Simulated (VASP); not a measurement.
# GdMg (Pm-3m) in VASP: single point with LDA+U

Aim: the single point of GdMg with LDA+U.

Everything below comes from runs of VASP 6.6.1. Logs are shortened: lines on timing, memory, paths and dates and some standing lists are left out, and cuts for length are marked.

## 1. The cell of the first run

Symmetry: Pm-3m, No. 221, cubic system. Conventional cell: a = 3.824 Å, b = 3.824 Å, c = 3.824 Å, α = 90.00°, β = 90.00°, γ = 90.00°. Mg (site symmetry m-3m) has 8 Gd at 3.31 Å and 6 Mg at 3.82 Å within 4.4 Å. Gd (site symmetry m-3m) has 8 Mg at 3.31 Å and 6 Gd at 3.82 Å within 4.4 Å.

## 2. Single point, LDA+U, collinear spin, ferromagnetic start

Input file INCAR:

```
ALGO = Normal
EDIFF = 1E-6
ENCUT = 520
GGA = CA
ISIF = 2
ISMEAR = -1
ISPIN = 2
LASPH = T
LCHARG = F
LDAU = T
LDAUJ = 0 0
LDAUL = -1 3
LDAUPRINT = 1
LDAUTYPE = 2
LDAUU = 0 4.4
LMAXMIX = 6
LORBIT = 11
LREAL = F
LWAVE = F
MAGMOM = 0.05 0.05 8.04 8.04
NBANDS = 32
NELM = 150
PREC = Accurate
SIGMA = 0.1
```

Input file KPOINTS:

```
k-points
0
Gamma
  7 7 4
```

Input file POSCAR:

```
GdMg
1.0
    3.8240000000      0.0000000000      0.0000000000
    0.0000000000      3.8240000000      0.0000000000
    0.0000000000      0.0000000000      7.6480000000
Mg Gd
2 2
Direct
    0.5000000000      0.5000000000      0.2500000000
    0.5000000000      0.5000000000      0.7500000000
    0.0000000000      0.0000000000      0.0000000000
    0.0000000000      0.0000000000      0.5000000000
```

Potentials or basis: VASP PAW PBE potentials, release 64 (Mg, Gd).

Started as:

```
$ cat potpaw_PBE.64/Mg/POTCAR potpaw_PBE.64/Gd/POTCAR > POTCAR
$ mpirun -np 1 vasp_std > vasp.out
```

OUTCAR:

```text
EDIFF = 1E-6
   ENCUT = 520
   GGA = CA
   ISIF = 2
   ISMEAR = -1
   ISPIN = 2
   LASPH = T
   LORBIT = 11
   LREAL = F
   NELM = 150
   PREC = Accurate

 ion  position               nearest neighbor table
   1  0.500  0.500  0.250-   3 3.31   4 3.31   3 3.31   4 3.31   3 3.31   4 3.31   3 3.31   4 3.31

   2  0.500  0.500  0.750-   3 3.31   4 3.31   3 3.31   4 3.31   3 3.31   4 3.31   3 3.31   4 3.31

   3  0.000  0.000  0.000-   1 3.31   2 3.31   1 3.31   2 3.31   1 3.31   2 3.31   1 3.31   2 3.31

   4  0.000  0.000  0.500-   1 3.31   2 3.31   1 3.31   2 3.31   1 3.31   2 3.31   1 3.31   2 3.31

  LATTYP: Found a simple tetragonal cell.
 ALAT       =     3.8240000000
 C/A-ratio  =     2.0000000000

  Lattice vectors:

 A1 = (   3.8240000000,   0.0000000000,   0.0000000000)
 A2 = (   0.0000000000,   3.8240000000,   0.0000000000)
 A3 = (   0.0000000000,   0.0000000000,   7.6480000000)

Analysis of symmetry for initial positions (statically):
=====================================================================
 Subroutine PRICEL returns following result:

  LATTYP: Found a simple cubic cell.
 ALAT       =     3.8240000000
[... 12 lines left out ...]
 Subroutine GETGRP returns: Found 16 space group operations
 (whereof 16 operations were pure point group operations)
 out of a pool of 16 trial point group operations.

The static configuration has the point symmetry D_4h.

Analysis of symmetry for dynamics (positions and initial velocities):
=====================================================================
 Subroutine PRICEL returns following result:

  LATTYP: Found a simple cubic cell.
 ALAT       =     3.8240000000
[... 12 lines left out ...]
 Subroutine GETGRP returns: Found 16 space group operations
 (whereof 16 operations were pure point group operations)
 out of a pool of 16 trial point group operations.

The dynamic configuration has the point symmetry D_4h.

Analysis of structural, dynamic, and magnetic symmetry:
=====================================================================
 Subroutine PRICEL returns following result:

  LATTYP: Found a simple cubic cell.
 ALAT       =     3.8240000000
[... 12 lines left out ...]
 Subroutine GETGRP returns: Found 16 space group operations
 (whereof 16 operations were pure point group operations)
 out of a pool of 16 trial point group operations.

The overall configuration has the point symmetry D_4h.

 Subroutine INISYM returns: Found 16 space group operations
 (whereof 16 operations are pure point group operations),
 and found     2 'primitive' translations

----------------------------------------------------------------------------------------

                                     Primitive cell

  volume of cell :      55.9183

  direct lattice vectors                    reciprocal lattice vectors
     3.824000000  0.000000000  0.000000000     0.261506276  0.000000000  0.000000000
     0.000000000  3.824000000  0.000000000     0.000000000  0.261506276  0.000000000
     0.000000000  0.000000000  3.824000000     0.000000000  0.000000000  0.261506276

  length of vectors
     3.824000000  3.824000000  3.824000000     0.261506276  0.261506276  0.261506276

  position of ions in fractional coordinates (direct lattice)
     0.500000000  0.500000000  0.500000000
     0.000000000  0.000000000  0.000000000

  ion indices of the primitive-cell ions
[... 149 lines left out ...]
  o =  0.9888  v =  0.0000  1.0000 -0.0000  0.0000 -0.0000 -0.0000  0.0000  0.0000  0.0000  0.0000  0.0000  0.0000  0.0000  0.0000      0.0000  0.0000  0.0000  0.0000  0.0000  0.0000  0.0000  0.0000  0.0000  0.0000  0.0000  0.0000  0.0000  0.0000
  o =  0.9890  v =  0.0000  0.0000 -0.0000 -1.0000  0.0000  0.0000 -0.0000  0.0000  0.0000  0.0000  0.0000  0.0000  0.0000  0.0000      0.0000  0.0000  0.0000  0.0000  0.0000  0.0000  0.0000  0.0000  0.0000  0.0000  0.0000  0.0000  0.0000  0.0000
  o =  0.9890  v = -0.7896  0.0000 -0.6136  0.0000  0.0000  0.0000  0.0000  0.0000  0.0000  0.0000  0.0000  0.0000  0.0000  0.0000      0.0000  0.0000  0.0000  0.0000  0.0000  0.0000  0.0000  0.0000  0.0000  0.0000  0.0000  0.0000  0.0000  0.0000
  o =  0.9890  v =  0.0000 -0.0000 -0.0000 -0.0000 -0.6136 -0.0000  0.7896  0.0000  0.0000  0.0000  0.0000  0.0000  0.0000  0.0000      0.0000  0.0000  0.0000  0.0000  0.0000  0.0000  0.0000  0.0000  0.0000  0.0000  0.0000  0.0000  0.0000  0.0000
  o =  0.9898  v = -0.6136  0.0000  0.7896 -0.0000 -0.0000 -0.0000 -0.0000  0.0000  0.0000  0.0000  0.0000  0.0000  0.0000  0.0000      0.0000  0.0000  0.0000  0.0000  0.0000  0.0000  0.0000  0.0000  0.0000  0.0000  0.0000  0.0000  0.0000  0.0000
  o =  0.9898  v =  0.0000  0.0000 -0.0000  0.0000 -0.7896 -0.0000 -0.6136  0.0000  0.0000  0.0000  0.0000  0.0000  0.0000  0.0000      0.0000  0.0000  0.0000  0.0000  0.0000  0.0000  0.0000  0.0000  0.0000  0.0000  0.0000  0.0000  0.0000  0.0000
  o =  0.9898  v =  0.0000  0.0000  0.0000  0.0000 -0.0000  1.0000 -0.0000  0.0000  0.0000  0.0000  0.0000  0.0000  0.0000  0.0000      0.0000  0.0000  0.0000  0.0000  0.0000  0.0000  0.0000  0.0000  0.0000  0.0000  0.0000  0.0000  0.0000  0.0000

atom =   4  type =  2  l = 3

 onsite density matrix

spin component  1

  0.9893  0.0000 -0.0003 -0.0000  0.0000 -0.0000  0.0000
  0.0000  0.9888 -0.0000  0.0000 -0.0000  0.0000  0.0000
 -0.0003 -0.0000  0.9895 -0.0000 -0.0000  0.0000 -0.0000
 -0.0000  0.0000 -0.0000  0.9890  0.0000 -0.0000 -0.0000
  0.0000 -0.0000 -0.0000  0.0000  0.9895 -0.0000  0.0003
 -0.0000  0.0000  0.0000 -0.0000 -0.0000  0.9898  0.0000
  0.0000  0.0000 -0.0000 -0.0000  0.0003  0.0000  0.9893

spin component  2

  0.0019 -0.0000 -0.0012  0.0000  0.0000  0.0000  0.0000
 -0.0000  0.0007  0.0000 -0.0000  0.0000  0.0000  0.0000
 -0.0012  0.0000  0.0025 -0.0000 -0.0000 -0.0000  0.0000
  0.0000 -0.0000 -0.0000  0.0010 -0.0000 -0.0000  0.0000
  0.0000  0.0000 -0.0000 -0.0000  0.0025  0.0000  0.0012
  0.0000  0.0000 -0.0000 -0.0000  0.0000  0.0035 -0.0000
  0.0000  0.0000  0.0000  0.0000  0.0012 -0.0000  0.0019

 occupancies and eigenvectors

  o =  0.0007  v =  0.0000  0.0000  0.0000  0.0000  0.0000  0.0000  0.0000  0.0000  1.0000  0.0000 -0.0000 -0.0000 -0.0000  0.0000      0.0000  0.0000  0.0000  0.0000  0.0000  0.0000  0.0000  0.0000  0.0000  0.0000  0.0000  0.0000  0.0000  0.0000
  o =  0.0010  v =  0.0000  0.0000  0.0000  0.0000  0.0000  0.0000  0.0000 -0.0000  0.0000 -0.0000  1.0000 -0.0000  0.0000  0.0000      0.0000  0.0000  0.0000  0.0000  0.0000  0.0000  0.0000  0.0000  0.0000  0.0000  0.0000  0.0000  0.0000  0.0000
  o =  0.0010  v =  0.0000  0.0000  0.0000  0.0000  0.0000  0.0000  0.0000  0.7893 -0.0000  0.6140  0.0000  0.0002  0.0000 -0.0002      0.0000  0.0000  0.0000  0.0000  0.0000  0.0000  0.0000  0.0000  0.0000  0.0000  0.0000  0.0000  0.0000  0.0000
  o =  0.0010  v =  0.0000  0.0000  0.0000  0.0000  0.0000  0.0000  0.0000 -0.0002  0.0000 -0.0002  0.0000  0.6140 -0.0000 -0.7893      0.0000  0.0000  0.0000  0.0000  0.0000  0.0000  0.0000  0.0000  0.0000  0.0000  0.0000  0.0000  0.0000  0.0000
  o =  0.0035  v =  0.0000  0.0000  0.0000  0.0000  0.0000  0.0000  0.0000  0.0000  0.0000 -0.0000  0.0000 -0.0000 -1.0000 -0.0000      0.0000  0.0000  0.0000  0.0000  0.0000  0.0000  0.0000  0.0000  0.0000  0.0000  0.0000  0.0000  0.0000  0.0000
  o =  0.0035  v =  0.0000  0.0000  0.0000  0.0000  0.0000  0.0000  0.0000 -0.0000  0.0000  0.0000 -0.0000  0.7893 -0.0000  0.6140      0.0000  0.0000  0.0000  0.0000  0.0000  0.0000  0.0000  0.0000  0.0000  0.0000  0.0000  0.0000  0.0000  0.0000
  o =  0.0035  v =  0.0000  0.0000  0.0000  0.0000  0.0000  0.0000  0.0000  0.6140  0.0000 -0.7893  0.0000  0.0000  0.0000  0.0000      0.0000  0.0000  0.0000  0.0000  0.0000  0.0000  0.0000  0.0000  0.0000  0.0000  0.0000  0.0000  0.0000  0.0000
  o =  0.9888  v = -0.0000  1.0000 -0.0000 -0.0000  0.0000 -0.0000 -0.0000  0.0000  0.0000  0.0000  0.0000  0.0000  0.0000  0.0000      0.0000  0.0000  0.0000  0.0000  0.0000  0.0000  0.0000  0.0000  0.0000  0.0000  0.0000  0.0000  0.0000  0.0000
  o =  0.9890  v = -0.0000  0.0000 -0.0000  1.0000  0.0000  0.0000 -0.0000  0.0000  0.0000  0.0000  0.0000  0.0000  0.0000  0.0000      0.0000  0.0000  0.0000  0.0000  0.0000  0.0000  0.0000  0.0000  0.0000  0.0000  0.0000  0.0000  0.0000  0.0000
  o =  0.9890  v = -0.7896 -0.0000 -0.6136 -0.0000  0.0000  0.0000 -0.0000  0.0000  0.0000  0.0000  0.0000  0.0000  0.0000  0.0000      0.0000  0.0000  0.0000  0.0000  0.0000  0.0000  0.0000  0.0000  0.0000  0.0000  0.0000  0.0000  0.0000  0.0000
  o =  0.9890  v = -0.0000  0.0000 -0.0000  0.0000 -0.6136 -0.0000  0.7896  0.0000  0.0000  0.0000  0.0000  0.0000  0.0000  0.0000      0.0000  0.0000  0.0000  0.0000  0.0000  0.0000  0.0000  0.0000  0.0000  0.0000  0.0000  0.0000  0.0000  0.0000
  o =  0.9898  v =  0.6136 -0.0000 -0.7896 -0.0000  0.0000 -0.0000  0.0000  0.0000  0.0000  0.0000  0.0000  0.0000  0.0000  0.0000      0.0000  0.0000  0.0000  0.0000  0.0000  0.0000  0.0000  0.0000  0.0000  0.0000  0.0000  0.0000  0.0000  0.0000
  o =  0.9898  v = -0.0000  0.0000 -0.0000 -0.0000 -0.7896 -0.0000 -0.6136  0.0000  0.0000  0.0000  0.0000  0.0000  0.0000  0.0000      0.0000  0.0000  0.0000  0.0000  0.0000  0.0000  0.0000  0.0000  0.0000  0.0000  0.0000  0.0000  0.0000  0.0000
  o =  0.9898  v =  0.0000  0.0000  0.0000 -0.0000 -0.0000  1.0000 -0.0000  0.0000  0.0000  0.0000  0.0000  0.0000  0.0000  0.0000      0.0000  0.0000  0.0000  0.0000  0.0000  0.0000  0.0000  0.0000  0.0000  0.0000  0.0000  0.0000  0.0000  0.0000

 number of electron      40.0000011 magnetization      15.2175199

 Free energy of the ion-electron system (eV)
  ---------------------------------------------------
  ext. energy  EPLUGINS =         0.00000000
  ---------------------------------------------------
  free energy    TOTEN  =       -26.63154162 eV

  energy without entropy =      -26.50900856  energy(sigma->0) =      -26.57027509

 E-fermi :   2.5136     XC(G=0):  -9.6286

 val. band max:        2.5067328490   @ k =   0.0000   0.0000   0.0000
 cond. band min:       2.5407703905   @ k =   0.4286   0.1429   0.0000
 fundamental gap:      0.0340375415
 Fermi energy:         2.5135769838

 spin component 1

 k-point     1 :       0.0000    0.0000    0.0000
  band No.  band energies     occupation
      1     -42.7928      1.00000
      2     -42.7830      1.00000
      3     -20.4138      1.00000
      4     -20.1919      1.00000
      5     -20.1909      1.00000
      6     -20.1909      1.00000
[... 1673 lines left out ...]
     31       4.7771      0.00000
     32       4.7771      0.00000

 [... further k-points ...]

------------------------ aborting loop because EDIFF is reached ----------------------------------------

  FORCE on cell =-STRESS in cart. coord.  units (eV):
  Direction    XX          YY          ZZ          XY          YZ          ZX
  --------------------------------------------------------------------------------------
  -------------------------------------------------------------------------------------
  Total       -2.1270860     -2.1270860     -2.1388369      0.0000000     -0.0000000      0.0000000
  in kB      -30.4727738    -30.4727738    -30.6411184      0.0000000     -0.0000000      0.0000000
  external PRESSURE =     -30.5288887 kB  Pullay stress =       0.0000000 kB

 VOLUME and BASIS-vectors are now :
 -----------------------------------------------------------------------------
  energy-cutoff  :      520.00
  volume of cell :      111.84
      direct lattice vectors                 reciprocal lattice vectors
     3.824000000  0.000000000  0.000000000     0.261506276  0.000000000  0.000000000
     0.000000000  3.824000000  0.000000000     0.000000000  0.261506276  0.000000000
     0.000000000  0.000000000  7.648000000     0.000000000  0.000000000  0.130753138

 POSITION                                       TOTAL-FORCE (eV/Angst)
 -----------------------------------------------------------------------------------
      1.91200      1.91200      1.91200         0.000000      0.000000     -0.000000
      1.91200      1.91200      5.73600         0.000000      0.000000     -0.000000
      0.00000      0.00000      0.00000        -0.000000     -0.000000      0.000000
      0.00000      0.00000      3.82400        -0.000000     -0.000000      0.000000
 -----------------------------------------------------------------------------------
    total drift:                               -0.000000     -0.000000      0.000000

  FREE ENERGIE OF THE ION-ELECTRON SYSTEM (eV)
  ---------------------------------------------------
  free  energy   TOTEN  =       -26.6315416227 eV

  energy  without entropy=      -26.5090085629  energy(sigma->0) =      -26.57027509

 total charge

# of ion       s       p       d       f       tot
--------------------------------------------------
    1        0.239   0.134   0.011   0.000   0.384
    2        0.239   0.134   0.011   0.000   0.384
    3        2.053   5.544   0.599   6.934  15.130
    4        2.053   5.544   0.599   6.934  15.130
--------------------------------------------------
tot          4.585  11.355   1.219  13.868  31.027

 magnetization (x)

# of ion       s       p       d       f       tot
--------------------------------------------------
    1       -0.010   0.011   0.002   0.000   0.003
    2       -0.010   0.011   0.002   0.000   0.003
    3        0.003  -0.050   0.196   6.906   7.054
    4        0.003  -0.050   0.196   6.906   7.054
--------------------------------------------------
tot         -0.014  -0.079   0.396  13.812  14.115
```

Wall time 3.5 min (1 thread of Intel Xeon Platinum 8488C (Sapphire Rapids), shared host); peak memory 0.31 GiB.

What came out:

```
Free energy                                           : -26.6315 eV
Pressure                                              : -3.1 GPa
Net moment                                            : 15.22 μB per cell
Site moments                                          : Mg +0.00; Gd +7.05 μB
Valence electrons inside the program's atomic spheres : Mg 0.38; Gd 15.13
```

Eigenvalues of the final occupation matrices:
```tsv
site	spin	trace	eigenvalues
site 3 f	1	6.93	0.99 0.99 0.99 0.99 0.99 0.99 0.99
site 3 f	2	0.01	0.00 0.00 0.00 0.00 0.00 0.00 0.00
site 4 f	1	6.93	0.99 0.99 0.99 0.99 0.99 0.99 0.99
site 4 f	2	0.01	0.00 0.00 0.00 0.00 0.00 0.00 0.00
```

Caveat: the cell stands under tension; the PAW data sets were made with another functional, which shifts forces and pressure a little; spin-orbit coupling is left out, which moves the levels of the heavy elements.
